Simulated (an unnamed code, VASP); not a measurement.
# Cross-check of MoSe2 between VASP and the unnamed code, part 2 of 2

Aim: how closely do two programs agree when they are given the same cell, functional and k mesh? The cell is taken from a series of runs on this material, whose earlier steps may have relaxed, scaled, displaced or heated it; both programs get it as it stands.

VASP 6.6.1 and the unnamed code.

So far: Starting point; the unnamed code: zone-centre phonons, PBE; VASP: zone-centre phonons, PBE.

### Step 3. VASP: zone-centre phonons, PBE (continued)

Level of this step: PBE, no spin polarisation; plane waves and PAW (Mo_sv, Se) (VASP).

Numbers of over 12 decimals in the logs are rounded to 6 here.

From OUTCAR (step 3):

```text
ion  position               nearest neighbor table
   1  0.333  0.667  0.250-   4 2.54   6 2.54   4 2.54   6 2.54   4 2.54   6 2.54
   2  0.667  0.333  0.750-   3 2.54   5 2.54   3 2.54   5 2.54   3 2.54   5 2.54
   3  0.333  0.667  0.641-   2 2.54   2 2.54   2 2.54
   4  0.667  0.333  0.141-   1 2.54   1 2.54   1 2.54
   5  0.333  0.667  0.859-   2 2.54   2 2.54   2 2.54
   6  0.667  0.333  0.359-   1 2.54   1 2.54   1 2.54

  LATTYP: Found a hexagonal cell.
 ALAT       =     3.3206615587
 C/A-ratio  =     4.6229662911

 Subroutine GETGRP returns: Found 24 space group operations
 (whereof 12 operations were pure point group operations)

The static configuration has the point symmetry D_3d.
 The point group associated with its full space group is D_6h.

 Found     24 irreducible k-points:

   k-points           NKPTS =     24   k-points in BZ     NKDIM =     24   number of bands    NBANDS=     32

   dimension x,y,z NGX =    24 NGY =   24 NGZ =  112
   dimension x,y,z NGXF=    48 NGYF=   48 NGZF=  224

   ENCUT  =  500.0 eV  36.75 Ry    6.06 a.u.   6.05  6.05 27.99*2*pi/ulx,y,z

   NELECT =      52.0000    total number of electrons

 k-points in reciprocal lattice and weights: Automatic mesh
   0.00000000  0.00000000  0.00000000       0.006
   0.11111111 -0.00000000  0.00000000       0.037
   0.22222222  0.00000000  0.00000000       0.037
   0.33333333  0.00000000  0.00000000       0.037
   0.44444444  0.00000000  0.00000000       0.037
   0.11111111  0.11111111  0.00000000       0.037
   0.22222222  0.11111111  0.00000000       0.074
   0.33333333  0.11111111  0.00000000       0.074
   0.44444444  0.11111111  0.00000000       0.037
[...]
0.33333333  0.22222222  0.50000000       0.074
   0.33333333  0.33333333  0.50000000       0.012

 average (electrostatic) potential at core
       1 -77.5257       2 -77.5257       3 -54.0055       4 -54.0055       5 -54.0055
       6 -54.0055

  Total        0.1495821      0.1495821      0.2186887      0.0000000      0.0000000     -0.0000000
  in kB        1.6348018      1.6348018      2.3900762      0.0000000      0.0000000     -0.0000000
  external PRESSURE =       1.8865599 kB  Pullay stress =       0.0000000 kB

  energy-cutoff  :      500.00
  volume of cell :      146.60
      direct lattice vectors                 reciprocal lattice vectors
     3.320661559  0.000000000  0.000000000     0.301144812  0.173866038  0.000000000
    -1.660330779  2.875777267  0.000000000     0.000000000  0.347732076  0.000000000
     0.000000000  0.000000000 15.351306450     0.000000000  0.000000000  0.065141036

 POSITION                                       TOTAL-FORCE (eV/Angst)
[...]
1.66033      0.95859     11.51348        -0.000000     -0.000000      0.000000
      0.00000      1.91718      9.84476         0.000000     -0.000000     -0.035832
      1.66033      0.95859      2.16911         0.000000      0.000000     -0.035832
      0.00000      1.91718     13.18220         0.000000     -0.000000      0.035832
      1.66033      0.95859      5.50654         0.000000      0.000000      0.035832
 -----------------------------------------------------------------------------------
    total drift:                               -0.000000     -0.000001      0.000000

 Eigenvectors and eigenvalues of the dynamical matrix
 ----------------------------------------------------

   1 f  =   10.317356 THz    64.825862 2PiTHz  344.149963 cm-1    42.669138 meV
             X         Y         Z           dx          dy          dz
      0.000000  1.917185  3.837827     0.000000    0.000000   -0.557476
      1.660331  0.958592 11.513480     0.000000    0.000000    0.557476
      0.000000  1.917185  9.844764    -0.000000   -0.000000   -0.307588
      1.660331  0.958592  2.169111    -0.000000   -0.000000    0.307588
      0.000000  1.917185 13.182196    -0.000000   -0.000000   -0.307588
      1.660331  0.958592  5.506542    -0.000000   -0.000000    0.307588

   2 f  =   10.294837 THz    64.684368 2PiTHz  343.398798 cm-1    42.576006 meV
             X         Y         Z           dx          dy          dz
      0.000000  1.917185  3.837827    -0.000000   -0.000000    0.557629
      1.660331  0.958592 11.513480     0.000000    0.000000    0.557629
      0.000000  1.917185  9.844764    -0.000000   -0.000000   -0.307449
      1.660331  0.958592  2.169111     0.000000    0.000000   -0.307449
      0.000000  1.917185 13.182196    -0.000000   -0.000000   -0.307449
      1.660331  0.958592  5.506542     0.000000    0.000000   -0.307449

   3 f  =    8.318341 THz    52.265676 2PiTHz  277.469980 cm-1    34.401878 meV
             X         Y         Z           dx          dy          dz
      0.000000  1.917185  3.837827     0.412262    0.375840    0.000000
      1.660331  0.958592 11.513480    -0.412262   -0.375840    0.000000
      0.000000  1.917185  9.844764     0.227044    0.206986   -0.000000
      1.660331  0.958592  2.169111    -0.227044   -0.206986    0.000000
      0.000000  1.917185 13.182196     0.227044    0.206986    0.000000
      1.660331  0.958592  5.506542    -0.227044   -0.206986   -0.000000

   4 f  =    8.318341 THz    52.265676 2PiTHz  277.469980 cm-1    34.401878 meV
             X         Y         Z           dx          dy          dz
      0.000000  1.917185  3.837827     0.375840   -0.412262    0.000000
      1.660331  0.958592 11.513480    -0.375840    0.412262   -0.000000
      0.000000  1.917185  9.844764     0.206986   -0.227044    0.000000
      1.660331  0.958592  2.169111    -0.206986    0.227044    0.000000
      0.000000  1.917185 13.182196     0.206986   -0.227044   -0.000000
      1.660331  0.958592  5.506542    -0.206986    0.227044   -0.000000

   5 f  =    8.316613 THz    52.254821 2PiTHz  277.412351 cm-1    34.394732 meV
             X         Y         Z           dx          dy          dz
      0.000000  1.917185  3.837827    -0.412209   -0.375792   -0.000000
      1.660331  0.958592 11.513480    -0.412209   -0.375792    0.000000
      0.000000  1.917185  9.844764     0.227092    0.207030   -0.000000
      1.660331  0.958592  2.169111     0.227092    0.207030   -0.000000
      0.000000  1.917185 13.182196     0.227092    0.207030    0.000000
      1.660331  0.958592  5.506542     0.227092    0.207030    0.000000

   6 f  =    8.316613 THz    52.254821 2PiTHz  277.412351 cm-1    34.394732 meV
             X         Y         Z           dx          dy          dz
      0.000000  1.917185  3.837827    -0.375792    0.412209   -0.000000
      1.660331  0.958592 11.513480    -0.375792    0.412209    0.000000
      0.000000  1.917185  9.844764     0.207030   -0.227092    0.000000
      1.660331  0.958592  2.169111     0.207030   -0.227092   -0.000000
      0.000000  1.917185 13.182196     0.207030   -0.227092   -0.000000
      1.660331  0.958592  5.506542     0.207030   -0.227092    0.000000

   7 f  =    7.102563 THz    44.626719 2PiTHz  236.915999 cm-1    29.373827 meV
             X         Y         Z           dx          dy          dz
      0.000000  1.917185  3.837827     0.000000   -0.000000    0.000000
      1.660331  0.958592 11.513480    -0.000000   -0.000000    0.000000
      0.000000  1.917185  9.844764     0.000000    0.000000    0.500000
      1.660331  0.958592  2.169111    -0.000000    0.000000   -0.500000
      0.000000  1.917185 13.182196     0.000000   -0.000000   -0.500000
      1.660331  0.958592  5.506542     0.000000   -0.000000    0.500000

   8 f  =    7.060439 THz    44.362049 2PiTHz  235.510907 cm-1    29.199618 meV
             X         Y         Z           dx          dy          dz
      0.000000  1.917185  3.837827     0.000000   -0.000000    0.000000
      1.660331  0.958592 11.513480     0.000000    0.000000    0.000000
      0.000000  1.917185  9.844764    -0.000000   -0.000000   -0.500000
      1.660331  0.958592  2.169111    -0.000000    0.000000   -0.500000
      0.000000  1.917185 13.182196    -0.000000    0.000000    0.500000
      1.660331  0.958592  5.506542     0.000000   -0.000000    0.500000

   9 f  =    4.871887 THz    30.610972 2PiTHz  162.508674 cm-1    20.148499 meV
             X         Y         Z           dx          dy          dz
      0.000000  1.917185  3.837827     0.000000   -0.000000   -0.000000
      1.660331  0.958592 11.513480     0.000000    0.000000    0.000000
      0.000000  1.917185  9.844764    -0.369492   -0.336862    0.000000
      1.660331  0.958592  2.169111    -0.369492   -0.336862    0.000000
      0.000000  1.917185 13.182196     0.369492    0.336862   -0.000000
      1.660331  0.958592  5.506542     0.369492    0.336862   -0.000000

  10 f  =    4.871887 THz    30.610972 2PiTHz  162.508674 cm-1    20.148499 meV
             X         Y         Z           dx          dy          dz
      0.000000  1.917185  3.837827    -0.000000   -0.000000    0.000000
      1.660331  0.958592 11.513480     0.000000    0.000000   -0.000000
      0.000000  1.917185  9.844764     0.336862   -0.369492    0.000000
      1.660331  0.958592  2.169111     0.336862   -0.369492    0.000000
      0.000000  1.917185 13.182196    -0.336862    0.369492   -0.000000
      1.660331  0.958592  5.506542    -0.336862    0.369492    0.000000

  11 f  =    4.870116 THz    30.599841 2PiTHz  162.449580 cm-1    20.141172 meV
             X         Y         Z           dx          dy          dz
      0.000000  1.917185  3.837827     0.000000   -0.000000   -0.000000
      1.660331  0.958592 11.513480     0.000000    0.000000    0.000000
      0.000000  1.917185  9.844764     0.369495    0.336859   -0.000000
      1.660331  0.958592  2.169111    -0.369495   -0.336859   -0.000000
      0.000000  1.917185 13.182196    -0.369495   -0.336859    0.000000
      1.660331  0.958592  5.506542     0.369495    0.336859   -0.000000

  12 f  =    4.870116 THz    30.599841 2PiTHz  162.449580 cm-1    20.141172 meV
             X         Y         Z           dx          dy          dz
      0.000000  1.917185  3.837827    -0.000000   -0.000000    0.000000
      1.660331  0.958592 11.513480    -0.000000    0.000000   -0.000000
      0.000000  1.917185  9.844764    -0.336859    0.369495   -0.000000
      1.660331  0.958592  2.169111     0.336859   -0.369495    0.000000
      0.000000  1.917185 13.182196     0.336859   -0.369495    0.000000
      1.660331  0.958592  5.506542    -0.336859    0.369495    0.000000

  13 f  =    0.171161 THz     1.075434 2PiTHz    5.709305 cm-1     0.707863 meV
             X         Y         Z           dx          dy          dz
      0.000000  1.917185  3.837827     0.323940    0.289563   -0.000000
      1.660331  0.958592 11.513480    -0.323940   -0.289563    0.000000
      0.000000  1.917185  9.844764    -0.294102   -0.262891    0.000000
      1.660331  0.958592  2.169111     0.294102    0.262891   -0.000000
      0.000000  1.917185 13.182196    -0.294102   -0.262891    0.000000
      1.660331  0.958592  5.506542     0.294102    0.262891   -0.000000
    [... 43 further lines ...]
      0.000000  1.917185 13.182196    -0.000000   -0.000000   -0.394303
      1.660331  0.958592  5.506542    -0.000000   -0.000000   -0.394303

 ELASTIC MODULI CONTR FROM IONIC RELAXATION (kBar)
 Direction    XX          YY          ZZ          XY          YZ          ZX
 --------------------------------------------------------------------------------
 XX        -353.2102   -117.9652   -678.6301     -0.0000      0.0000      0.0000
 YY        -117.9652   -353.2102   -678.6301     -0.0000     -0.0000     -0.0000
 ZZ        -678.6301   -678.6301  -1954.8512     -0.0000     -0.0000      0.0000
 XY          -0.0000     -0.0000     -0.0000   -117.6225      0.0000      0.0000
 YZ           0.0000     -0.0000     -0.0000      0.0000   -972.0129     -0.0000
 ZX          -0.0000      0.0000      0.0000      0.0000     -0.0000   -822.2645
 --------------------------------------------------------------------------------
```

This run has no spin polarisation, so a moment on Mo, if there is one, isn't seen.

### Step 4. Comparison

Known differences besides the potentials themselves: fixed occupations in the unnamed code, narrow Gaussian smearing in VASP; the data sets hold 92 valence electrons in the unnamed code (on its PAW soft_1 files) and 52 in VASP; the cutoff is 420 eV in the unnamed code and 500 eV in VASP. Total energies have different zeros and are not compared.

Zone-centre modes by rising frequency (cm⁻¹; imaginary ones negative):

```tsv
program	modes
unnamed code	0.0, 0.0, 0.0, 4.2, 4.2, 6.2, 162.2, 162.2, 162.2, 162.2, 234.8, 234.8, 277.0, 277.0, 277.1, 277.1, 342.4, 343.2
VASP	-0.1, -0.1, -0.1, 4.4, 5.7, 5.7, 162.4, 162.4, 162.5, 162.5, 235.5, 236.9, 277.4, 277.4, 277.5, 277.5, 343.4, 344.1
```

The two lists differ in the order or number of single and degenerate modes, so they aren't paired one by one; the r.m.s. figure in the results sets the two lists side by side in order.

### Step 5. What came out

```
r.m.s. difference of the optical zone-centre modes, each program's sorted by frequency (zone-centre phonons, PBE) : 0.85 cm⁻¹
```

In words: The r.m.s. difference of the optical zone-centre modes, each program's sorted by frequency is 0.85 cm⁻¹ (zone-centre phonons, PBE). The data sets hold unlike numbers of valence electrons (92 in the unnamed code and 52 in VASP), so part of the differences may come from the potentials. Such differences can come from data sets, numerical settings and the points named under the comparisons, not from the functional's error against experiment.

Measured cost of the runs behind these results (DFPT phonons, PBE, MoSe2, 6 atoms, k-mesh 9×9×2), on shared hosts:

| program | cutoff | hardware | wall time |
| --- | --- | --- | --- |
| VASP | 500 eV | 2 MPI ranks of Intel Xeon 6975P-C (Granite Rapids) | not given |
| unnamed code | 420 eV | 4 threads of Arm Neoverse V2 | 49 s |

[Lines on the potential files, build, host, timing and source positions are cut from VASP's logs without a mark.]

[Logs are printed without paths, hosts, clocks, repeated set-up lines and the standing remarks that a program may print on its own settings, such as how far it seeks lower states.]

[Hosts, paths, dates, database ids (printed as entryN), source tags and the programs' standing remarks are cut or masked in the printed files.]

[VASP runs that did not converge can be left out without a line of their own.]
